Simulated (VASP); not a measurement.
# Li3Ag2 (P4/mmm) in VASP: single point with r2SCAN

Aim: the single point of Li3Ag2 with r2SCAN.

Everything below comes from runs of VASP 6.6.1. Logs are shortened: lines on timing, memory, paths and dates and some standing lists are left out, and cuts for length are marked.

## 1. The cell of the first run

Symmetry: P4/mmm, No. 123, tetragonal system. The conventional cell has a = 3.247 Å, b = 3.247 Å, c = 15.284 Å, α = 90.00°, β = 90.00°, γ = 90.00°. Li (site symmetry 4mm) has 4 Ag at 2.70 Å and 10 Li at 2.89 to 3.51 Å within 3.6 Å. Within 3.6 Å of Li (site symmetry 4mm) lie 8 Ag at 2.73 to 2.74 Å and 6 Li at 2.89 to 3.25 Å. Li (site symmetry 4/mmm) has 8 Ag at 2.74 Å and 6 Li at 3.00 to 3.25 Å within 3.6 Å. Within 3.8 Å of Li (site symmetry 4/mmm) lie 12 Li at 2.89 to 3.25 Å and 2 Ag at 3.17 Å. Ag (site symmetry 4mm) has 9 Li at 2.70 to 3.17 Å and 5 Ag at 2.98 to 3.25 Å within 3.6 Å. Within 3.6 Å of Ag (site symmetry 4mm) lie 8 Li at 2.74 Å and 6 Ag at 2.98 to 3.25 Å.

## 2. Single point, r2SCAN

Contents of POSCAR:

```
Li3Ag2
1.0
    3.2473497300      0.0000000000      0.0000000000
    0.0000000000      3.2473497300      0.0000000000
    0.0000000000      0.0000000000     15.2838613500
Li Ag
6 4
Direct
    0.5000000000      0.5000000000      0.1146765300
    0.5000000000      0.5000000000      0.3038444500
    0.5000000000      0.5000000000      0.5000000000
    0.5000000000      0.5000000000      0.6961555500
    0.5000000000      0.5000000000      0.8853234700
    0.0000000000      0.0000000000      0.0000000000
    0.0000000000      0.0000000000      0.2071866100
    0.0000000000      0.0000000000      0.4020780500
    0.0000000000      0.0000000000      0.5979219500
    0.0000000000      0.0000000000      0.7928133900
```

Contents of INCAR.step1:

```
  PREC = Accurate
  ENCUT = 520
  ISMEAR = 0
  SIGMA = 0.1
  LREAL = F
  LASPH = T
  NELM = 80
  NBANDS = 42
  GGA = PE
  ALGO = Normal
  EDIFF = 1E-4
  LWAVE = T
  LCHARG = F
```

Contents of INCAR.step2:

```
  PREC = Accurate
  ENCUT = 520
  EDIFF = 1E-6
  ISMEAR = 0
  SIGMA = 0.1
  LREAL = F
  LASPH = T
  NELM = 80
  ALGO = Normal
  ISIF = 2
  LWAVE = F
  LCHARG = F
  METAGGA = R2SCAN
  LMIXTAU = T
  NBANDS = 42
  ISTART = 1
```

Contents of KPOINTS:

```
Automatic mesh
0
Gamma
  6 6 2
```

Potentials or basis: VASP PAW PBE potentials, release 64 (Li_sv, Ag).

The run is started by

```sh
> cat potpaw_PBE.64/Li_sv/POTCAR potpaw_PBE.64/Ag/POTCAR > POTCAR
> cp INCAR.step1 INCAR
> mpirun -np 1 vasp_std > vasp.out
> cp INCAR.step2 INCAR
> mpirun -np 1 vasp_std > vasp.out
```

OUTCAR:

```text
PREC = Accurate
   ENCUT = 520
   EDIFF = 1E-6
   ISMEAR = 0
   LREAL = F
   LASPH = T
   NELM = 80
   ISIF = 2
   METAGGA = R2SCAN
   ISTART = 1

 ion  position               nearest neighbor table
   1  0.500  0.500  0.115-   7 2.70   7 2.70   7 2.70   7 2.70
   2  0.500  0.500  0.304-   7 2.73   7 2.73   7 2.73   7 2.73   8 2.74   8 2.74   8 2.74   8 2.74

   3  0.500  0.500  0.500-   8 2.74   9 2.74   8 2.74   9 2.74   8 2.74   9 2.74   8 2.74   9 2.74

   4  0.500  0.500  0.696-  10 2.73  10 2.73  10 2.73  10 2.73   9 2.74   9 2.74   9 2.74   9 2.74

   5  0.500  0.500  0.885-  10 2.70  10 2.70  10 2.70  10 2.70
   6  0.000  0.000  0.000-
   7  0.000  0.000  0.207-   1 2.70   1 2.70   1 2.70   1 2.70   2 2.73   2 2.73   2 2.73   2 2.73
                             8 2.98
   8  0.000  0.000  0.402-   3 2.74   3 2.74   3 2.74   3 2.74   2 2.74   2 2.74   2 2.74   2 2.74
                             7 2.98   9 2.99
   9  0.000  0.000  0.598-   3 2.74   3 2.74   3 2.74   3 2.74   4 2.74   4 2.74   4 2.74   4 2.74
                            10 2.98   8 2.99
  10  0.000  0.000  0.793-   5 2.70   5 2.70   5 2.70   5 2.70   4 2.73   4 2.73   4 2.73   4 2.73
                             9 2.98

  LATTYP: Found a simple tetragonal cell.
 ALAT       =     3.2473497300
 C/A-ratio  =     4.7065646206

  Lattice vectors:

 A1 = (   3.2473497300,   0.0000000000,   0.0000000000)
 A2 = (   0.0000000000,   3.2473497300,   0.0000000000)
 A3 = (   0.0000000000,   0.0000000000,  15.2838613500)

Analysis of symmetry for initial positions (statically):
=====================================================================
 Subroutine PRICEL returns:
 Original cell was already a primitive cell.

 Routine SETGRP: Setting up the symmetry group for a
 simple tetragonal supercell.

 Subroutine GETGRP returns: Found 16 space group operations
 (whereof 16 operations were pure point group operations)
 out of a pool of 16 trial point group operations.

The static configuration has the point symmetry D_4h.

Analysis of symmetry for dynamics (positions and initial velocities):
=====================================================================
 Subroutine PRICEL returns:
 Original cell was already a primitive cell.

 Routine SETGRP: Setting up the symmetry group for a
 simple tetragonal supercell.

 Subroutine GETGRP returns: Found 16 space group operations
 (whereof 16 operations were pure point group operations)
 out of a pool of 16 trial point group operations.

The dynamic configuration has the point symmetry D_4h.

 Subroutine INISYM returns: Found 16 space group operations
 (whereof 16 operations are pure point group operations),
 and found     1 'primitive' translations

----------------------------------------------------------------------------------------

                                     Primitive cell

  volume of cell :     161.1726

  direct lattice vectors                    reciprocal lattice vectors
     3.247349730  0.000000000  0.000000000     0.307943426  0.000000000  0.000000000
     0.000000000  3.247349730  0.000000000     0.000000000  0.307943426  0.000000000
     0.000000000  0.000000000 15.283861350     0.000000000  0.000000000  0.065428492

  length of vectors
     3.247349730  3.247349730 15.283861350     0.307943426  0.307943426  0.065428492

  position of ions in fractional coordinates (direct lattice)
     0.500000000  0.500000000  0.114676530
     0.500000000  0.500000000  0.303844450
     0.500000000  0.500000000  0.500000000
     0.500000000  0.500000000  0.696155550
     0.500000000  0.500000000  0.885323470
     0.000000000  0.000000000  0.000000000
     0.000000000  0.000000000  0.207186610
     0.000000000  0.000000000  0.402078050
     0.000000000  0.000000000  0.597921950
     0.000000000  0.000000000  0.792813390

  ion indices of the primitive-cell ions
   primitive index   ion index
                 1           1
                 2           2
                 3           3
                 4           4
                 5           5
                 6           6
                 7           7
                 8           8
                 9           9
                10          10

----------------------------------------------------------------------------------------

 KPOINTS: Automatic mesh

Automatic generation of k-mesh.
 Grid dimensions read from file:
 generate k-points for:    6    6    2

 Generating k-lattice:

  Cartesian coordinates                     Fractional coordinates (reciprocal lattice)
     0.051323904  0.000000000  0.000000000     0.166666667  0.000000000  0.000000000
     0.000000000  0.051323904  0.000000000     0.000000000  0.166666667  0.000000000
     0.000000000  0.000000000  0.032714246     0.000000000  0.000000000  0.500000000

  Length of vectors
     0.051323904  0.051323904  0.032714246

  Shift w.r.t. Gamma in fractional coordinates (k-lattice)
     0.000000000  0.000000000  0.000000000

 Subroutine IBZKPT returns following result:
 ===========================================

 Found     20 irreducible k-points:

 Following reciprocal coordinates:
            Coordinates               Weight
  0.000000  0.000000  0.000000      1.000000
  0.166667  0.000000  0.000000      4.000000
  0.333333  0.000000  0.000000      4.000000
  0.500000  0.000000  0.000000      2.000000
  0.166667  0.166667  0.000000      4.000000
  0.333333  0.166667  0.000000      8.000000
[... 12 lines left out ...]
  0.500000  0.333333  0.500000      4.000000
  0.500000  0.500000  0.500000      1.000000
   k-points           NKPTS =     20   k-points in BZ     NKDIM =     20   number of bands    NBANDS=     42
   number of dos      NEDOS =    301   number of ions     NIONS =     10
   total plane-waves  NPLWV =  69120
   dimension x,y,z NGX =    24 NGY =   24 NGZ =  120
   dimension x,y,z NGXF=    48 NGYF=   48 NGZF=  240
   ions per type =               6   4
   NGX,Y,Z   is equivalent  to a cutoff of  12.29, 12.29, 13.05 a.u.
   NGXF,Y,Z  is equivalent  to a cutoff of  24.57, 24.57, 26.11 a.u.
 SYSTEM =  unknown system
   PREC   = accura    normal or accurate (medium, high low for compatibility)
   ISTART =      1    job   : 0-new  1-cont  2-samecut
   ICHARG =      0    charge: 1-file 2-atom 10-const
   ISPIN  =      1    spin polarized calculation?
   LNONCOLLINEAR =      F non collinear calculations
   LSORBIT =      F    spin-orbit coupling
   LASPH  =      T    aspherical Exc in radial PAW
   ENCUT  =  520.0 eV  38.22 Ry    6.18 a.u.   6.04  6.04 28.42*2*pi/ulx,y,z
   NELM   =     80;   NELMIN=  2; NELMDL=  0     # of ELM steps
   EDIFF  = 0.1E-05   stopping-criterion for ELM
   LREAL  =      F    real-space projection
   EDIFFG = 0.1E-04   stopping-criterion for IOM
   NSW    =      0    number of steps for IOM
   IBRION =     -1    ionic relax: 0-MD 1-quasi-New 2-CG
   NFREE  =      0    steps in history (QN), initial steepest desc. (CG)
   ISIF   =      2    stress and relaxation
   ISYM   =      2    0-nonsym 1-usesym 2-fastsym
   POTIM  = 0.5000    time-step for ionic-motion
   TEBEG  =    0.0;   TEEND  =   0.0 temperature during run
   PSTRESS=    0.0 pullay stress
   NELECT =      62.0000    total number of electrons
   NUPDOWN=      -1.0000    fix difference up-down
   EMIN   =  10.00;   EMAX   =-10.00  energy-range for DOS
   EFERMI =   0.00;   METHOD = LEGACY
   ISMEAR =     0;   SIGMA  =   0.10  broadening in eV -4-tet -1-fermi 0-gaus
   EFERMI_NEDOS =   21; number of points for ismear=-14 and -15
   IALGO  =     38    algorithm
   IMIX   =      4    mixing-type and parameters
     AMIX     =   0.40;   BMIX     =  1.00
     AMIX_MAG =   1.60;   BMIX_MAG =  1.00
  volume/ion in A,a.u.               =      16.12       108.76
  Fermi-wavevector in a.u.,A,eV,Ry     =   1.190625  2.249955 19.287453  1.417588
  Thomas-Fermi vector in A             =   2.326705
   LORBIT       =      0    0 simple, 1 ext, 2 COOP (PROOUT), +10 PAW based schemes
   METAGGA = R2SCAN    functional components
   LHFCALC =     F    Hartree Fock is set to
   AEXX    =    0.0000 exact exchange contribution
   IVDW    =     0    specifies the selected vdW correction
   LEPSILON=     F    determine dielectric tensor
   LRPA    =     F    only Hartree local field effects (RPA)
 non-spin polarized calculation
 Gauss-broadening in eV      SIGMA  =   0.10
  energy-cutoff  :      520.00
  volume of cell :      161.17
 maximum number of plane-waves:      4376
   NGX = 13   NGY = 13   NGZ = 57

 number of electron      61.9999997 magnetization

 Free energy of the ion-electron system (eV)
  ---------------------------------------------------
  ext. energy  EPLUGINS =         0.00000000
  ---------------------------------------------------
  free energy    TOTEN  =      -101.27214204 eV

  energy without entropy =     -101.25415797  energy(sigma->0) =     -101.26315001

 E-fermi :   4.2553     XC(G=0): -10.2814

 val. band max:        4.2509522422   @ k =   0.3333   0.0000   0.5000
 cond. band min:       4.2592529007   @ k =   0.5000   0.0000   0.0000
 fundamental gap:      0.0083006585
 Fermi energy:         4.2553452957

 k-point     1 :       0.0000    0.0000    0.0000
  band No.  band energies     occupation
      1     -43.6475      2.00000
      2     -43.2953      2.00000
      3     -43.2950      2.00000
      4     -43.1482      2.00000
      5     -43.1463      2.00000
      6     -43.1413      2.00000
[... 34 lines left out ...]
     41      12.0741      0.00000
     42      12.9881      0.00000

 k-point     2 :       0.1667    0.0000    0.0000
  band No.  band energies     occupation
      1     -43.6464      2.00000
      2     -43.2944      2.00000
      3     -43.2943      2.00000
      4     -43.1473      2.00000
      5     -43.1454      2.00000
      6     -43.1405      2.00000
[... 799 lines left out ...]
     41      10.1480      0.00000
     42      10.2258      0.00000

 k-point    20 :       0.5000    0.5000    0.5000
  band No.  band energies     occupation
      1     -43.6400      2.00000
      2     -43.2890      2.00000
      3     -43.2882      2.00000
      4     -43.1412      2.00000
      5     -43.1395      2.00000
      6     -43.1347      2.00000
[... 34 lines left out ...]
     41       8.7669      0.00000
     42       8.7669      0.00000

------------------------ aborting loop because EDIFF is reached ----------------------------------------

  FORCE on cell =-STRESS in cart. coord.  units (eV):
  Direction    XX          YY          ZZ          XY          YZ          ZX
  --------------------------------------------------------------------------------------
  -------------------------------------------------------------------------------------
  Total       -0.0671027     -0.0671027     -0.4810950      0.0000000      0.0000000      0.0000000
  in kB       -0.6670511     -0.6670511     -4.7824472      0.0000000      0.0000000      0.0000000
  external PRESSURE =      -2.0388498 kB  Pullay stress =       0.0000000 kB

 VOLUME and BASIS-vectors are now :
 -----------------------------------------------------------------------------
  energy-cutoff  :      520.00
  volume of cell :      161.17
      direct lattice vectors                 reciprocal lattice vectors
     3.247349730  0.000000000  0.000000000     0.307943426  0.000000000  0.000000000
     0.000000000  3.247349730  0.000000000     0.000000000  0.307943426  0.000000000
     0.000000000  0.000000000 15.283861350     0.000000000  0.000000000  0.065428492

 POSITION                                       TOTAL-FORCE (eV/Angst)
 -----------------------------------------------------------------------------------
      1.62367      1.62367      1.75270         0.000000     -0.000000      0.086408
      1.62367      1.62367      4.64392         0.000000     -0.000000      0.086790
      1.62367      1.62367      7.64193        -0.000000      0.000000      0.000000
      1.62367      1.62367     10.63994         0.000000     -0.000000     -0.086790
      1.62367      1.62367     13.53116        -0.000000     -0.000000     -0.086408
      0.00000      0.00000      0.00000        -0.000000      0.000000      0.000000
      0.00000      0.00000      3.16661        -0.000000      0.000000     -0.010651
      0.00000      0.00000      6.14531        -0.000000      0.000000      0.002398
      0.00000      0.00000      9.13856        -0.000000      0.000000     -0.002398
      0.00000      0.00000     12.11725        -0.000000      0.000000      0.010651
 -----------------------------------------------------------------------------------
    total drift:                                0.000000     -0.000000      0.000000

  FREE ENERGIE OF THE ION-ELECTRON SYSTEM (eV)
  ---------------------------------------------------
  free  energy   TOTEN  =      -101.2721420433 eV

  energy  without entropy=     -101.2541579747  energy(sigma->0) =     -101.26315001
```

Wall time 11 min (1 thread of Intel Xeon 8259CL, shared host); peak memory 0.33 GiB.

Results:

```yaml
Free_energy: -101.2721 eV
Largest_force: 0.087 eV/Å
Band_gap_on_the_k_mesh: zero (bands 31 and 32 overlap by 3.04 eV)
```

Forces in eV/Å, atoms in the order of the input:
```
Li   0.000  0.000  0.086
Li   0.000  0.000  0.087
Li   0.000  0.000  0.000
Li   0.000  0.000 -0.087
Li   0.000  0.000 -0.086
Li   0.000  0.000  0.000
Ag   0.000  0.000 -0.011
Ag   0.000  0.000  0.002
Ag   0.000  0.000 -0.002
Ag   0.000  0.000  0.011
```

Levels at points of the mesh, in eV from the Fermi level:
| k point | band 29 | band 30 | band 31 | band 32 | band 33 | band 34 |
| --- | --- | --- | --- | --- | --- | --- |
| (0.00, 0.00, 0.00) | -4.13 | -2.75 | -2.46 | 0.66 | 0.73 | 4.83 |
| (0.50, 0.00, 0.00) | -1.45 | -1.43 | -0.88 | -0.65 | -0.39 | 0.00 |
| (0.50, 0.50, 0.00) | 0.77 | 0.77 | 1.28 | 1.28 | 2.07 | 2.35 |
| (0.00, 0.00, 0.50) | -4.13 | -3.51 | -1.11 | -1.09 | 2.70 | 2.77 |
| (0.50, 0.00, 0.50) | -1.32 | -1.28 | -1.16 | -0.78 | -0.29 | -0.15 |
| (0.50, 0.50, 0.50) | 0.37 | 0.37 | 1.95 | 1.95 | 2.07 | 2.37 |

Caveat: the cutoff is under 1.25 times the usual one of these potentials, so pressure, stress and relaxed cells hold a basis-set (Pulay) error; the PAW data sets were made with another functional, which shifts forces and pressure a little.
